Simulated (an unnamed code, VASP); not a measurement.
SnF4 in VASP and in the unnamed code

```
Sn F
1.0
    -2.02500    2.02500    3.96500
     2.02500   -2.02500    3.96500
     2.02500    2.02500   -3.96500
Sn F
1 4
Direct
  0.04729 0.04729 0.00000
  0.23700 0.23700 0.00000
  0.76300 0.76300 0.00000
  0.50000 0.00000 0.50000
  0.00000 0.50000 0.50000
```

Change from the starting cell: all Sn atoms moved +0.375 Å, as atom 1 towards its neighbour atom 2 (F) at 1.879 Å.

Alike in both runs: task single point; functional PBEsol; k mesh 8 × 8 × 8; occupations gaussian, width 0.05 eV; no spin polarisation.

|  | VASP | unnamed code |
| --- | --- | --- |
| version | VASP 6.6.1 | unnamed code |
| potentials or method | VASP PAW PBE potentials, release 64 (Sn_d, F), cutoff 520 eV | scalar-relativistic, plane waves, PAW |
| valence electrons in the cell | 42 | 42 |

```tsv
	VASP	unnamed code	unnamed code less VASP
gap on the k mesh at the Fermi level (eV)	2.51	2.59	+0.078
least direct gap on the mesh (eV)	2.64	2.72	+0.079
pressure (GPa)	24.7	30.1	+5.41
traceless stress, the component that is largest in VASP (GPa)	49.58	60.90	+11.325
rms of the force components (eV/Å)	9.295	10.915	+1.6196
```

VASP's potentials were made for PBE, not for PBEsol. Atom by atom the forces differ by 1.624 eV/Å (rms over components).

Cost of the runs:

|  | VASP | unnamed code |
| --- | --- | --- |
| wall time | not given | 6.2 s |
| run on | 1 core | 1 thread |
| processor | Intel Xeon Platinum 8259CL (Skylake/Cascade Lake) | not recorded |
| launch command | `mpirun -np 1 vasp_std > vasp.out` | `dft run input.yaml --threads 1 --pin off --max-ram 1228MiB --backend cpu --events-out ev --progress --plain --runs-dir out` |

Each time is that of a single run on a host shared with other jobs, which can slow it. A run may also have computed things that aren't shown. The unnamed code was a development build.
